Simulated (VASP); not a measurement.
# CaNi2 (Fd-3m) in VASP: further runs

Runs on CaNi2. Level: PBEsol. Tasks: single point.

All numbers are computed with VASP 6.6.1; they aren't measurements. Logs are shortened: lines on timing, memory, paths and dates and some standing lists are left out, and cuts for length are marked.

### 1 The cell of the first run

It takes space group Fd-3m (No. 227, cubic). Conventional cell: a = 7.136 Å, b = 7.136 Å, c = 7.136 Å, α = 90.00°, β = 90.00°, γ = 90.00°. Within 3.9 Å of Ca (site symmetry -43m) lie 12 Ni at 2.96 Å and 4 Ca at 3.09 Å. Ni (site symmetry -3m) has 6 Ni at 2.52 Å and 6 Ca at 2.96 Å within 3.3 Å.

### 2 Single point, PBEsol (volume scaled by 1.03)

INCAR reads:

```
SYSTEM = CaNi2
ALGO = Fast ; EDIFF = 1E-7
ENCUT = 520 ; GGA = PS
ISIF = 2 ; ISMEAR = 0
LASPH = .True. ; LCHARG = .False.
LREAL = .False. ; LWAVE = .False.
NBANDS = 39 ; NELM = 100
PREC = Accurate ; SIGMA = 0.1
```

KPOINTS reads:

```
k-points
0
Gamma
  10 10 10
  0 0 0
```

POSCAR reads:

```
CaNi2
1.0
    0.0000000000      3.5679263815      3.5679263815
    3.5679263815      0.0000000000      3.5679263815
    3.5679263815      3.5679263815      0.0000000000
Ca Ni
2 4
Direct
    0.0000000000      0.0000000000      0.0000000000
    0.2500000000      0.2500000000      0.2500000000
    0.6250000000      0.6250000000      0.6250000000
    0.1250000000      0.6250000000      0.6250000000
    0.6250000000      0.1250000000      0.6250000000
    0.6250000000      0.6250000000      0.1250000000
```

Potentials or basis: VASP PAW PBE potentials, release 64 (Ca_sv, Ni).

The run is started by

```
$ cat potpaw_PBE.64/Ca_sv/POTCAR potpaw_PBE.64/Ni/POTCAR > POTCAR
$ mpirun -np 1 vasp_std > vasp.out
```

OUTCAR:

```text
SYSTEM = CaNi2
   EDIFF = 1E-7
   ENCUT = 520
   GGA = PS
   ISIF = 2
   ISMEAR = 0
   LASPH = .True.
   LREAL = .False.
   NELM = 100
   PREC = Accurate

 ion  position               nearest neighbor table
   1  0.000  0.000  0.000-   3 2.96   5 2.96   6 2.96   3 2.96   4 2.96   6 2.96   3 2.96   4 2.96
                             5 2.96   4 2.96   5 2.96   6 2.96   2 3.09   2 3.09   2 3.09   2 3.09
   2  0.250  0.250  0.250-   4 2.96   5 2.96   6 2.96   3 2.96   4 2.96   5 2.96   3 2.96   4 2.96
                             6 2.96   3 2.96   5 2.96   6 2.96   1 3.09   1 3.09   1 3.09   1 3.09
   3  0.625  0.625  0.625-   4 2.52   5 2.52   6 2.52   6 2.52   5 2.52   4 2.52   1 2.96   2 2.96
                             1 2.96   2 2.96   1 2.96   2 2.96
   4  0.125  0.625  0.625-   3 2.52   6 2.52   5 2.52   3 2.52   5 2.52   6 2.52   2 2.96   1 2.96
                             1 2.96   2 2.96   2 2.96   1 2.96
   5  0.625  0.125  0.625-   3 2.52   6 2.52   3 2.52   4 2.52   6 2.52   4 2.52   2 2.96   1 2.96
                             2 2.96   2 2.96   1 2.96   1 2.96
   6  0.625  0.625  0.125-   3 2.52   3 2.52   4 2.52   5 2.52   5 2.52   4 2.52   1 2.96   2 2.96
                             1 2.96   2 2.96   1 2.96   2 2.96

  LATTYP: Found a face centered cubic cell.
 ALAT       =     7.1358527630

  Lattice vectors:

 A1 = (   0.0000000000,   3.5679263815,   3.5679263815)
 A2 = (   3.5679263815,   0.0000000000,   3.5679263815)
 A3 = (   3.5679263815,   3.5679263815,   0.0000000000)

Analysis of symmetry for initial positions (statically):
=====================================================================
 Subroutine PRICEL returns:
 Original cell was already a primitive cell.

 Routine SETGRP: Setting up the symmetry group for a
 face centered cubic supercell.

 Subroutine GETGRP returns: Found 48 space group operations
 (whereof 24 operations were pure point group operations)
 out of a pool of 48 trial point group operations.

The static configuration has the point symmetry T_d .
 The point group associated with its full space group is O_h .

Analysis of symmetry for dynamics (positions and initial velocities):
=====================================================================
 Subroutine PRICEL returns:
 Original cell was already a primitive cell.

 Routine SETGRP: Setting up the symmetry group for a
 face centered cubic supercell.

 Subroutine GETGRP returns: Found 48 space group operations
 (whereof 24 operations were pure point group operations)
 out of a pool of 48 trial point group operations.

The dynamic configuration has the point symmetry T_d .
 The point group associated with its full space group is O_h .

 Subroutine INISYM returns: Found 48 space group operations
 (whereof 24 operations are pure point group operations),
 and found     1 'primitive' translations

----------------------------------------------------------------------------------------

                                     Primitive cell

  volume of cell :      90.8401

  direct lattice vectors                    reciprocal lattice vectors
     0.000000000  3.567926381  3.567926381    -0.140137421  0.140137421  0.140137421
     3.567926381  0.000000000  3.567926381     0.140137421 -0.140137421  0.140137421
     3.567926381  3.567926381  0.000000000     0.140137421  0.140137421 -0.140137421

  length of vectors
     5.045809878  5.045809878  5.045809878     0.242725133  0.242725133  0.242725133

  position of ions in fractional coordinates (direct lattice)
     0.000000000  0.000000000  0.000000000
     0.250000000  0.250000000  0.250000000
     0.625000000  0.625000000  0.625000000
     0.125000000  0.625000000  0.625000000
     0.625000000  0.125000000  0.625000000
     0.625000000  0.625000000  0.125000000

  ion indices of the primitive-cell ions
   primitive index   ion index
                 1           1
                 2           2
                 3           3
                 4           4
                 5           5
                 6           6

----------------------------------------------------------------------------------------

 KPOINTS: k-points

Automatic generation of k-mesh.
 Grid dimensions read from file:
 generate k-points for:   10   10   10

 Generating k-lattice:

  Cartesian coordinates                     Fractional coordinates (reciprocal lattice)
    -0.014013742  0.014013742  0.014013742     0.100000000  0.000000000  0.000000000
     0.014013742 -0.014013742  0.014013742     0.000000000  0.100000000  0.000000000
     0.014013742  0.014013742 -0.014013742     0.000000000  0.000000000  0.100000000

  Length of vectors
     0.024272513  0.024272513  0.024272513

  Shift w.r.t. Gamma in fractional coordinates (k-lattice)
     0.000000000  0.000000000  0.000000000

 Subroutine IBZKPT returns following result:
 ===========================================

 Found     47 irreducible k-points:

 Following reciprocal coordinates:
            Coordinates               Weight
  0.000000  0.000000  0.000000      1.000000
  0.100000  0.000000  0.000000      8.000000
  0.200000  0.000000  0.000000      8.000000
  0.300000  0.000000  0.000000      8.000000
  0.400000  0.000000  0.000000      8.000000
  0.500000  0.000000  0.000000      4.000000
[... 16 lines left out ...]
  0.300000  0.300000  0.000000      6.000000
  0.400000  0.300000  0.000000     24.000000
 [... further k-points ...]
   k-points           NKPTS =     47   k-points in BZ     NKDIM =     47   number of bands    NBANDS=     39
   number of dos      NEDOS =    301   number of ions     NIONS =      6
   total plane-waves  NPLWV =  64000
   dimension x,y,z NGX =    40 NGY =   40 NGZ =   40
   dimension x,y,z NGXF=    80 NGYF=   80 NGZF=   80
   ions per type =               2   4
   NGX,Y,Z   is equivalent  to a cutoff of  13.18, 13.18, 13.18 a.u.
   NGXF,Y,Z  is equivalent  to a cutoff of  26.36, 26.36, 26.36 a.u.
 SYSTEM =  CaNi2
   PREC   = accura    normal or accurate (medium, high low for compatibility)
   ISTART =      0    job   : 0-new  1-cont  2-samecut
   ICHARG =      2    charge: 1-file 2-atom 10-const
   ISPIN  =      1    spin polarized calculation?
   LNONCOLLINEAR =      F non collinear calculations
   LSORBIT =      F    spin-orbit coupling
   LASPH  =      T    aspherical Exc in radial PAW
   ENCUT  =  520.0 eV  38.22 Ry    6.18 a.u.   9.38  9.38  9.38*2*pi/ulx,y,z
   NELM   =    100;   NELMIN=  2; NELMDL= -5     # of ELM steps
   EDIFF  = 0.1E-06   stopping-criterion for ELM
   LREAL  =      F    real-space projection
   EDIFFG = 0.1E-05   stopping-criterion for IOM
   NSW    =      0    number of steps for IOM
   IBRION =     -1    ionic relax: 0-MD 1-quasi-New 2-CG
   NFREE  =      0    steps in history (QN), initial steepest desc. (CG)
   ISIF   =      2    stress and relaxation
   ISYM   =      2    0-nonsym 1-usesym 2-fastsym
   POTIM  = 0.5000    time-step for ionic-motion
   TEBEG  =    0.0;   TEEND  =   0.0 temperature during run
   PSTRESS=    0.0 pullay stress
   NELECT =      60.0000    total number of electrons
   NUPDOWN=      -1.0000    fix difference up-down
   EMIN   =  10.00;   EMAX   =-10.00  energy-range for DOS
   EFERMI =   0.00;   METHOD = LEGACY
   ISMEAR =     0;   SIGMA  =   0.10  broadening in eV -4-tet -1-fermi 0-gaus
   EFERMI_NEDOS =   21; number of points for ismear=-14 and -15
   IALGO  =     68    algorithm
   IMIX   =      4    mixing-type and parameters
     AMIX     =   0.40;   BMIX     =  1.00
     AMIX_MAG =   1.60;   BMIX_MAG =  1.00
  volume/ion in A,a.u.               =      15.14       102.17
  Fermi-wavevector in a.u.,A,eV,Ry     =   1.425715  2.694211 27.656060  2.032663
  Thomas-Fermi vector in A             =   2.546069
   LORBIT       =      0    0 simple, 1 ext, 2 COOP (PROOUT), +10 PAW based schemes
   GGA     = PS    functional components
   LHFCALC =     F    Hartree Fock is set to
   AEXX    =    0.0000 exact exchange contribution
   IVDW    =     0    specifies the selected vdW correction
   LEPSILON=     F    determine dielectric tensor
   LRPA    =     F    only Hartree local field effects (RPA)
 non-spin polarized calculation
 RMM-DIIS sequential band-by-band and
 Gauss-broadening in eV      SIGMA  =   0.10
  energy-cutoff  :      520.00
  volume of cell :       90.84
 maximum number of plane-waves:      2467
 NGX is ok and might be reduce to    40
   NGX = 19   NGY = 19   NGZ = 19

 number of electron      60.0000001 magnetization

 Free energy of the ion-electron system (eV)
  ---------------------------------------------------
  ext. energy  EPLUGINS =         0.00000000
  ---------------------------------------------------
  free energy    TOTEN  =       -29.88647316 eV

  energy without entropy =      -29.85511057  energy(sigma->0) =      -29.87079187

 E-fermi :   6.3989     XC(G=0): -11.6431

 val. band max:        6.3666518806   @ k =  -0.3000   0.2000   0.0000
 cond. band min:       6.4002364795   @ k =   0.3000   0.1000   0.0000
 fundamental gap:      0.0335845990
 Fermi energy:         6.3989007146

 k-point     1 :       0.0000    0.0000    0.0000
  band No.  band energies     occupation
      1     -33.6433      2.00000
      2     -33.4692      2.00000
      3     -14.9379      2.00000
      4     -14.9379      2.00000
      5     -14.9379      2.00000
      6     -14.5897      2.00000
[... 31 lines left out ...]
     38       9.1276      0.00000
     39      12.6205      0.00000

 k-point     2 :       0.1000    0.0000    0.0000
  band No.  band energies     occupation
      1     -33.6401      2.00000
      2     -33.4724      2.00000
      3     -14.9427      2.00000
      4     -14.9427      2.00000
      5     -14.9390      2.00000
      6     -14.5911      2.00000
[... 31 lines left out ...]
     38       9.4707      0.00000
     39      12.5743      0.00000

 k-point     3 :       0.2000    0.0000    0.0000
  band No.  band energies     occupation
      1     -33.6311      2.00000
      2     -33.4814      2.00000
      3     -14.9547      2.00000
      4     -14.9547      2.00000
      5     -14.9434      2.00000
      6     -14.5927      2.00000
[... 31 lines left out ...]
     38       9.9941      0.00000
     39      12.4544      0.00000

 k-point     4 :       0.3000    0.0000    0.0000
  band No.  band energies     occupation
      1     -33.6182      2.00000
      2     -33.4943      2.00000
      3     -14.9684      2.00000
      4     -14.9684      2.00000
      5     -14.9521      2.00000
      6     -14.5912      2.00000
[... 31 lines left out ...]
     38      10.1733      0.00000
     39      12.2906      0.00000
[... 754 lines left out ...]
     38      10.3742      0.00000
     39      11.7078      0.00000

 k-point    23 :       0.3000    0.3000    0.0000
  band No.  band energies     occupation
      1     -33.6072      2.00000
      2     -33.5052      2.00000
      3     -15.0044      2.00000
      4     -15.0044      2.00000
      5     -14.8686      2.00000
      6     -14.6754      2.00000
[... 31 lines left out ...]
     38      10.6859      0.00000
     39      11.5161      0.00000

 k-point    24 :       0.4000    0.3000    0.0000
  band No.  band energies     occupation
      1     -33.5947      2.00000
      2     -33.5177      2.00000
      3     -15.0203      2.00000
      4     -15.0148      2.00000
      5     -14.8496      2.00000
      6     -14.6959      2.00000
[... 31 lines left out ...]
     38      10.8898      0.00000
     39      11.1987      0.00000

 [... further k-points ...]
[... 5 lines left out ...]
  --------------------------------------------------------------------------------------
  -------------------------------------------------------------------------------------
  Total       -1.4759634     -1.4759634     -1.4759634      0.0000000      0.0000000      0.0000000
  in kB      -26.0320594    -26.0320594    -26.0320594      0.0000000      0.0000000      0.0000000
  external PRESSURE =     -26.0320594 kB  Pullay stress =       0.0000000 kB

 VOLUME and BASIS-vectors are now :
 -----------------------------------------------------------------------------
  energy-cutoff  :      520.00
  volume of cell :       90.84
      direct lattice vectors                 reciprocal lattice vectors
     0.000000000  3.567926381  3.567926381    -0.140137421  0.140137421  0.140137421
     3.567926381  0.000000000  3.567926381     0.140137421 -0.140137421  0.140137421
     3.567926381  3.567926381  0.000000000     0.140137421  0.140137421 -0.140137421

 POSITION                                       TOTAL-FORCE (eV/Angst)
 -----------------------------------------------------------------------------------
      0.00000      0.00000      0.00000         0.000000      0.000000      0.000000
      1.78396      1.78396      1.78396        -0.000000     -0.000000     -0.000000
      4.45991      4.45991      4.45991        -0.000000      0.000000      0.000000
      4.45991      2.67594      2.67594        -0.000000      0.000000      0.000000
      2.67594      4.45991      2.67594        -0.000000      0.000000      0.000000
      2.67594      2.67594      4.45991        -0.000000      0.000000      0.000000
 -----------------------------------------------------------------------------------
    total drift:                                0.000000      0.000000      0.000000

  FREE ENERGIE OF THE ION-ELECTRON SYSTEM (eV)
  ---------------------------------------------------
  free  energy   TOTEN  =       -29.8864731635 eV

  energy  without entropy=      -29.8551105736  energy(sigma->0) =      -29.87079187
```

Wall time 11 min (1 thread of Intel Xeon Platinum 8488C (Sapphire Rapids), shared host); peak memory 0.33 GiB.

Results:

```
Free energy            : -29.8865 eV
Pressure               : -2.6 GPa
Band gap on the k mesh : zero (band 30 reaches 6.89 eV, above the bottom of band 31 at 6.26 eV)
```

Caveat: the PAW data sets were made with another functional, which shifts forces and pressure a little.

### 3 Single point, PBEsol (volume scaled by 1.06)

INCAR reads:

```
PREC = Accurate ; ENCUT = 520
EDIFF = 1E-6 ; ISMEAR = 0
SIGMA = 0.1 ; LREAL = False
LASPH = True ; NELM = 60
ALGO = Fast ; ISIF = 2
LWAVE = False ; LCHARG = False
GGA = PS ; NBANDS = 39
```

KPOINTS reads:

```
regular mesh
0
Gamma
  10 10 10
```

POSCAR: that of step 2 with these lines changed.

```diff
@@ -2,5 +2,5 @@
 1.0
-    0.0000000000      3.5679263815      3.5679263815
-    3.5679263815      0.0000000000      3.5679263815
-    3.5679263815      3.5679263815      0.0000000000
+    0.0000000000      3.6022354707      3.6022354707
+    3.6022354707      0.0000000000      3.6022354707
+    3.6022354707      3.6022354707      0.0000000000
 Ca Ni
```

Potentials or basis: VASP PAW PBE potentials, release 64 (Ca_sv, Ni).

The run is started by

```
$ cat potpaw_PBE.64/Ca_sv/POTCAR potpaw_PBE.64/Ni/POTCAR > POTCAR
$ mpirun -np 1 vasp_std > vasp.out
```

Run time: 6.5 min. Hardware: 1 thread of Intel Xeon Platinum 8488C (Sapphire Rapids), shared host; peak memory 0.33 GiB.

The run converged. Its results:

* Free energy: -29.8232 eV
* Pressure: -5.0 GPa
* Band gap on the k mesh: zero (band 30 reaches 6.67 eV, above the bottom of band 31 at 5.99 eV)

Levels at points of the mesh, in eV from the Fermi level:
```csv
k point,band 27,band 28,band 29,band 30,band 31,band 32,band 33,band 34
"(0.00, 0.00, 0.00)",0.12,0.12,0.12,0.55,0.55,0.63,0.63,0.63
"(0.50, 0.00, 0.00)",-0.75,-0.60,-0.60,0.12,1.12,1.63,1.63,1.78
"(0.50, 0.50, 0.00)",-0.69,-0.69,-0.65,-0.65,0.65,0.65,1.51,1.51
```

Caveat: the PAW data sets were made with another functional, which shifts forces and pressure a little. Spin polarisation is off, so any magnetic state and its effect on volume and gap are missing.
